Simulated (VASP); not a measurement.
# SbPd (P6_3/mmc) in VASP: notebook

SbPd is run at these levels: PBEsol; tasks: single point.

All numbers are computed with VASP 6.6.1; they aren't measurements. Logs are shortened: lines on timing, memory, paths and dates and some standing lists are left out, and cuts for length are marked.

**1. The cell of the first run**

It takes space group P6_3/mmc (No. 194, hexagonal). The conventional cell has a = 3.995 Å, b = 3.995 Å, c = 5.450 Å, α = 90.00°, β = 90.00°, γ = 120.00°. Within 3.6 Å of Sb (site symmetry -6m2) lie 6 Pd at 2.68 Å and 6 Sb at 3.57 Å. Within 3.5 Å of Pd (site symmetry -3m) lie 6 Sb at 2.68 Å and 2 Pd at 2.72 Å.

**2. Single point, PBEsol**

File INCAR:

```
SYSTEM = SbPd
PREC = Accurate
ENCUT = 520
EDIFF = 1E-6
ISMEAR = -1
SIGMA = 0.08
LREAL = .FALSE.
LASPH = .TRUE.
NELM = 100
ALGO = Normal
ISIF = 2
LWAVE = .FALSE.
LCHARG = .FALSE.
GGA = PS
NBANDS = 23
```

File KPOINTS:

```
Automatic mesh
0
G
  12 12 8
  0 0 0
```

File POSCAR:

```
SbPd
1.0
    3.9945013765      0.0000000000      0.0000000000
   -1.9972506882      3.4593396675      0.0000000000
    0.0000000000      0.0000000000      5.4497514152
Sb Pd
2 2
Direct
    0.3333333333      0.6666666667      0.2500000000
    0.6666666667      0.3333333333      0.7500000000
    0.0000000000      0.0000000000      0.0000000000
    0.0000000000      0.0000000000      0.5000000000
```

Potentials or basis: VASP PAW PBE potentials, release 64 (Sb, Pd).

Launch:

```sh
$ cat potpaw_PBE.64/Sb/POTCAR potpaw_PBE.64/Pd/POTCAR > POTCAR
$ mpirun -np 1 vasp_std > vasp.out
```

OUTCAR:

```text
SYSTEM = SbPd
   PREC = Accurate
   ENCUT = 520
   EDIFF = 1E-6
   ISMEAR = -1
   LREAL = .FALSE.
   LASPH = .TRUE.
   NELM = 100
   ISIF = 2
   GGA = PS

 ion  position               nearest neighbor table
   1  0.333  0.667  0.250-   3 2.68   4 2.68   3 2.68   4 2.68   3 2.68   4 2.68   2 3.57   2 3.57
                             2 3.57   2 3.57   2 3.57   2 3.57
   2  0.667  0.333  0.750-   3 2.68   4 2.68   3 2.68   4 2.68   3 2.68   4 2.68   1 3.57   1 3.57
                             1 3.57   1 3.57   1 3.57   1 3.57
   3  0.000  0.000  0.000-   1 2.68   2 2.68   1 2.68   2 2.68   2 2.68   1 2.68   4 2.72   4 2.72

   4  0.000  0.000  0.500-   1 2.68   2 2.68   1 2.68   2 2.68   2 2.68   1 2.68   3 2.72   3 2.72

  LATTYP: Found a hexagonal cell.
 ALAT       =     3.9945013765
 C/A-ratio  =     1.3643133151

  Lattice vectors:

 A1 = (   3.9945013765,   0.0000000000,   0.0000000000)
 A2 = (  -1.9972506882,   3.4593396675,   0.0000000000)
 A3 = (   0.0000000000,   0.0000000000,   5.4497514152)

Analysis of symmetry for initial positions (statically):
=====================================================================
 Subroutine PRICEL returns:
 Original cell was already a primitive cell.

 Routine SETGRP: Setting up the symmetry group for a
 hexagonal supercell.

 Subroutine GETGRP returns: Found 24 space group operations
 (whereof 12 operations were pure point group operations)
 out of a pool of 24 trial point group operations.

The static configuration has the point symmetry D_3d.
 The point group associated with its full space group is D_6h.

Analysis of symmetry for dynamics (positions and initial velocities):
=====================================================================
 Subroutine PRICEL returns:
 Original cell was already a primitive cell.

 Routine SETGRP: Setting up the symmetry group for a
 hexagonal supercell.

 Subroutine GETGRP returns: Found 24 space group operations
 (whereof 12 operations were pure point group operations)
 out of a pool of 24 trial point group operations.

The dynamic configuration has the point symmetry D_3d.
 The point group associated with its full space group is D_6h.

 Subroutine INISYM returns: Found 24 space group operations
 (whereof 12 operations are pure point group operations),
 and found     1 'primitive' translations

----------------------------------------------------------------------------------------

                                     Primitive cell

  volume of cell :      75.3065

  direct lattice vectors                    reciprocal lattice vectors
     3.994501377  0.000000000  0.000000000     0.250344137  0.144536255  0.000000000
    -1.997250688  3.459339668  0.000000000     0.000000000  0.289072510  0.000000000
     0.000000000  0.000000000  5.449751415     0.000000000  0.000000000  0.183494608

  length of vectors
     3.994501377  3.994501376  5.449751415     0.289072510  0.289072510  0.183494608

  position of ions in fractional coordinates (direct lattice)
     0.333333333  0.666666667  0.250000000
     0.666666667  0.333333333  0.750000000
     0.000000000  0.000000000  0.000000000
     0.000000000  0.000000000  0.500000000

  ion indices of the primitive-cell ions
   primitive index   ion index
                 1           1
                 2           2
                 3           3
                 4           4

----------------------------------------------------------------------------------------

 KPOINTS: Automatic mesh

Automatic generation of k-mesh.
 Grid dimensions read from file:
 generate k-points for:   12   12    8

 Generating k-lattice:

  Cartesian coordinates                     Fractional coordinates (reciprocal lattice)
     0.020862011  0.012044688  0.000000000     0.083333333  0.000000000  0.000000000
     0.000000000  0.024089376  0.000000000     0.000000000  0.083333333  0.000000000
     0.000000000  0.000000000  0.022936826     0.000000000  0.000000000  0.125000000

  Length of vectors
     0.024089376  0.024089376  0.022936826

  Shift w.r.t. Gamma in fractional coordinates (k-lattice)
     0.000000000  0.000000000  0.000000000

 Subroutine IBZKPT returns following result:
 ===========================================

 Found     95 irreducible k-points:

 Following reciprocal coordinates:
            Coordinates               Weight
  0.000000  0.000000  0.000000      1.000000
  0.083333  0.000000  0.000000      6.000000
  0.166667  0.000000  0.000000      6.000000
  0.250000  0.000000  0.000000      6.000000
  0.333333  0.000000  0.000000      6.000000
  0.416667  0.000000  0.000000      6.000000
[... 16 lines left out ...]
  0.250000  0.000000  0.125000     12.000000
  0.333333  0.000000  0.125000     12.000000
 [... further k-points ...]
   k-points           NKPTS =     95   k-points in BZ     NKDIM =     95   number of bands    NBANDS=     23
   number of dos      NEDOS =    301   number of ions     NIONS =      4
   total plane-waves  NPLWV =  37800
   dimension x,y,z NGX =    30 NGY =   30 NGZ =   42
   dimension x,y,z NGXF=    60 NGYF=   60 NGZF=   84
   ions per type =               2   2
   NGX,Y,Z   is equivalent  to a cutoff of  12.49, 12.49, 12.81 a.u.
   NGXF,Y,Z  is equivalent  to a cutoff of  24.97, 24.97, 25.62 a.u.
 SYSTEM =  SbPd
   PREC   = accura    normal or accurate (medium, high low for compatibility)
   ISTART =      0    job   : 0-new  1-cont  2-samecut
   ICHARG =      2    charge: 1-file 2-atom 10-const
   ISPIN  =      1    spin polarized calculation?
   LNONCOLLINEAR =      F non collinear calculations
   LSORBIT =      F    spin-orbit coupling
   LASPH  =      T    aspherical Exc in radial PAW
   ENCUT  =  520.0 eV  38.22 Ry    6.18 a.u.   7.43  7.43 10.13*2*pi/ulx,y,z
   NELM   =    100;   NELMIN=  2; NELMDL= -5     # of ELM steps
   EDIFF  = 0.1E-05   stopping-criterion for ELM
   LREAL  =      F    real-space projection
   EDIFFG = 0.1E-04   stopping-criterion for IOM
   NSW    =      0    number of steps for IOM
   IBRION =     -1    ionic relax: 0-MD 1-quasi-New 2-CG
   NFREE  =      0    steps in history (QN), initial steepest desc. (CG)
   ISIF   =      2    stress and relaxation
   ISYM   =      2    0-nonsym 1-usesym 2-fastsym
   POTIM  = 0.5000    time-step for ionic-motion
   TEBEG  =    0.0;   TEEND  =   0.0 temperature during run
   PSTRESS=    0.0 pullay stress
   NELECT =      30.0000    total number of electrons
   NUPDOWN=      -1.0000    fix difference up-down
   EMIN   =  10.00;   EMAX   =-10.00  energy-range for DOS
   EFERMI =   0.00;   METHOD = LEGACY
   ISMEAR =    -1;   SIGMA  =   0.08  broadening in eV -4-tet -1-fermi 0-gaus
   EFERMI_NEDOS =   21; number of points for ismear=-14 and -15
   IALGO  =     38    algorithm
   IMIX   =      4    mixing-type and parameters
     AMIX     =   0.40;   BMIX     =  1.00
     AMIX_MAG =   1.60;   BMIX_MAG =  1.00
  volume/ion in A,a.u.               =      18.83       127.05
  Fermi-wavevector in a.u.,A,eV,Ry     =   1.204586  2.276337 19.742422  1.451027
  Thomas-Fermi vector in A             =   2.340307
   LORBIT       =      0    0 simple, 1 ext, 2 COOP (PROOUT), +10 PAW based schemes
   GGA     = PS    functional components
   LHFCALC =     F    Hartree Fock is set to
   AEXX    =    0.0000 exact exchange contribution
   IVDW    =     0    specifies the selected vdW correction
   LEPSILON=     F    determine dielectric tensor
   LRPA    =     F    only Hartree local field effects (RPA)
 non-spin polarized calculation
  energy-cutoff  :      520.00
  volume of cell :       75.31
 maximum number of plane-waves:      2055
 NGX is ok and might be reduce to    30
   NGX = 15   NGY = 15   NGZ = 21

 number of electron      30.0000005 magnetization

 Free energy of the ion-electron system (eV)
  ---------------------------------------------------
  ext. energy  EPLUGINS =         0.00000000
  ---------------------------------------------------
  free energy    TOTEN  =       -22.76788209 eV

  energy without entropy =      -22.73505658  energy(sigma->0) =      -22.75146933

 E-fermi :  10.5856     XC(G=0): -11.8260

 val. band max:       10.5827399196   @ k =   0.1667   0.0000   0.1250
 cond. band min:      10.6008850630   @ k =   0.3333   0.0000   0.3750
 fundamental gap:      0.0181451434
 Fermi energy:        10.5855762397

 k-point     1 :       0.0000    0.0000    0.0000
  band No.  band energies     occupation
      1      -2.1956      2.00000
      2       1.6015      2.00000
      3       3.8443      2.00000
      4       4.7694      2.00000
      5       4.7694      2.00000
      6       5.2145      2.00000
[... 15 lines left out ...]
     22      16.7907      0.00000
     23      19.3321      0.00000

 k-point     2 :       0.0833    0.0000    0.0000
  band No.  band energies     occupation
      1      -2.1090      2.00000
      2       1.5290      2.00000
      3       3.9464      2.00000
      4       4.7947      2.00000
      5       4.8925      2.00000
      6       5.2060      2.00000
[... 15 lines left out ...]
     22      17.3172      0.00000
     23      18.5433      0.00000

 k-point     3 :       0.1667    0.0000    0.0000
  band No.  band energies     occupation
      1      -1.8537      2.00000
      2       1.3460      2.00000
      3       4.2446      2.00000
      4       4.8557      2.00000
      5       5.1579      2.00000
      6       5.2093      2.00000
[... 15 lines left out ...]
     22      17.7374      0.00000
     23      18.0020      0.00000
[... 495 lines left out ...]
 k-point    23 :       0.2500    0.0000    0.1250
  band No.  band energies     occupation
      1      -1.3742      2.00000
      2       0.9714      2.00000
      3       4.5553      2.00000
      4       4.9663      2.00000
      5       5.0687      2.00000
      6       5.5514      2.00000
[... 15 lines left out ...]
     22      17.9128      0.00000
     23      18.1853      0.00000

 k-point    24 :       0.3333    0.0000    0.1250
  band No.  band energies     occupation
      1      -0.8542      2.00000
      2       0.8010      2.00000
      3       4.4629      2.00000
      4       4.9776      2.00000
      5       4.9810      2.00000
      6       5.4522      2.00000
[... 15 lines left out ...]
     22      17.8099      0.00000
     23      19.2718      0.00000

 [... further k-points ...]
[... 5 lines left out ...]
  --------------------------------------------------------------------------------------
  -------------------------------------------------------------------------------------
  Total        4.6312649      4.6312649      4.6144320      0.0000000      0.0000000      0.0000000
  in kB       98.5320979     98.5320979     98.1739716      0.0000000      0.0000000      0.0000000
  external PRESSURE =      98.4127224 kB  Pullay stress =       0.0000000 kB

 VOLUME and BASIS-vectors are now :
 -----------------------------------------------------------------------------
  energy-cutoff  :      520.00
  volume of cell :       75.31
      direct lattice vectors                 reciprocal lattice vectors
     3.994501377  0.000000000  0.000000000     0.250344137  0.144536255  0.000000000
    -1.997250688  3.459339668  0.000000000     0.000000000  0.289072510  0.000000000
     0.000000000  0.000000000  5.449751415     0.000000000  0.000000000  0.183494608

 POSITION                                       TOTAL-FORCE (eV/Angst)
 -----------------------------------------------------------------------------------
     -0.00000      2.30623      1.36244         0.000000     -0.000000      0.000000
      1.99725      1.15311      4.08731        -0.000000      0.000000      0.000000
      0.00000      0.00000      0.00000        -0.000000      0.000000      0.000000
      0.00000      0.00000      2.72488        -0.000000      0.000000      0.000000
 -----------------------------------------------------------------------------------
    total drift:                               -0.000000      0.000000     -0.000000

  FREE ENERGIE OF THE ION-ELECTRON SYSTEM (eV)
  ---------------------------------------------------
  free  energy   TOTEN  =       -22.7678820863 eV

  energy  without entropy=      -22.7350565777  energy(sigma->0) =      -22.75146933
```

Run time: 86 s. Hardware: 1 thread of Oxide Virtual Turin-like, shared host; peak memory 0.25 GiB.

What came out:

- Free energy: -22.7679 eV
- Pressure: 9.8 GPa
- Band gap on the k mesh: zero (bands 15 and 16 overlap by 4.44 eV)

Caveat: the cell stands under pressure; the PAW data sets were made with another functional, which shifts forces and pressure a little; spin-orbit coupling is left out, which moves the levels of the heavy elements.

**3. Single point, PBEsol**

This run uses another cell than the first one, of 19.18 Å³/atom.

File INCAR:

```
SYSTEM = SbPd
PREC = Accurate ; ENCUT = 520
EDIFF = 1E-7 ; ISMEAR = -1
SIGMA = 0.08 ; LREAL = .FALSE.
LASPH = .TRUE. ; NELM = 60
ALGO = Normal ; ISIF = 2
LWAVE = .FALSE. ; LCHARG = .FALSE.
GGA = PS ; NBANDS = 23
```

File KPOINTS:

```
regular mesh
0
G
  12 12 8
  0 0 0
```

File POSCAR:

```
SbPd
1.0
    4.0196371696      0.0000000000      0.0000000000
   -2.0098185848      3.4811079029      0.0000000000
    0.0000000000      0.0000000000      5.4814362195
Sb Pd
2 2
Direct
    0.3333333333      0.6666666667      0.2500000000
    0.6666666667      0.3333333333      0.7500000000
    0.0000000000      0.0000000000      0.0000000000
    0.0000000000      0.0000000000      0.5000000000
```

Potentials or basis: VASP PAW PBE potentials, release 64 (Sb, Pd).

Launch:

```sh
$ cat potpaw_PBE.64/Sb/POTCAR potpaw_PBE.64/Pd/POTCAR > POTCAR
$ mpirun -np 1 vasp_std > vasp.out
```

Wall time 1.9 min (1 thread of Oxide Virtual Turin-like, shared host); peak memory 0.26 GiB.

Results (log left out):

```
Free energy            : -22.8404 eV
Pressure               : 6.8 GPa
Band gap on the k mesh : zero (bands 15 and 16 overlap by 4.33 eV)
```

Levels at points of the mesh, in eV from the Fermi level:
```tsv
k point	band 12	band 13	band 14	band 15	band 16	band 17	band 18	band 19
(0.00, 0.00, 0.00)	-2.54	-0.08	0.53	0.53	2.78	2.98	3.30	3.30
(0.50, 0.00, 0.00)	-2.70	-2.56	-2.51	-2.49	-0.64	1.64	4.24	4.38
(0.00, 0.00, 0.50)	-3.61	-0.49	-0.49	2.40	2.40	2.40	2.40	5.34
(0.50, 0.00, 0.50)	-3.29	-2.95	-2.95	0.39	0.39	1.99	1.99	4.61
```

Caveat: the cell stands under pressure; the PAW data sets were made with another functional, which shifts forces and pressure a little; spin-orbit coupling is left out, which moves the levels of the heavy elements.

The gap in the log of VASP goes by the Fermi energy; the results here count the filled bands.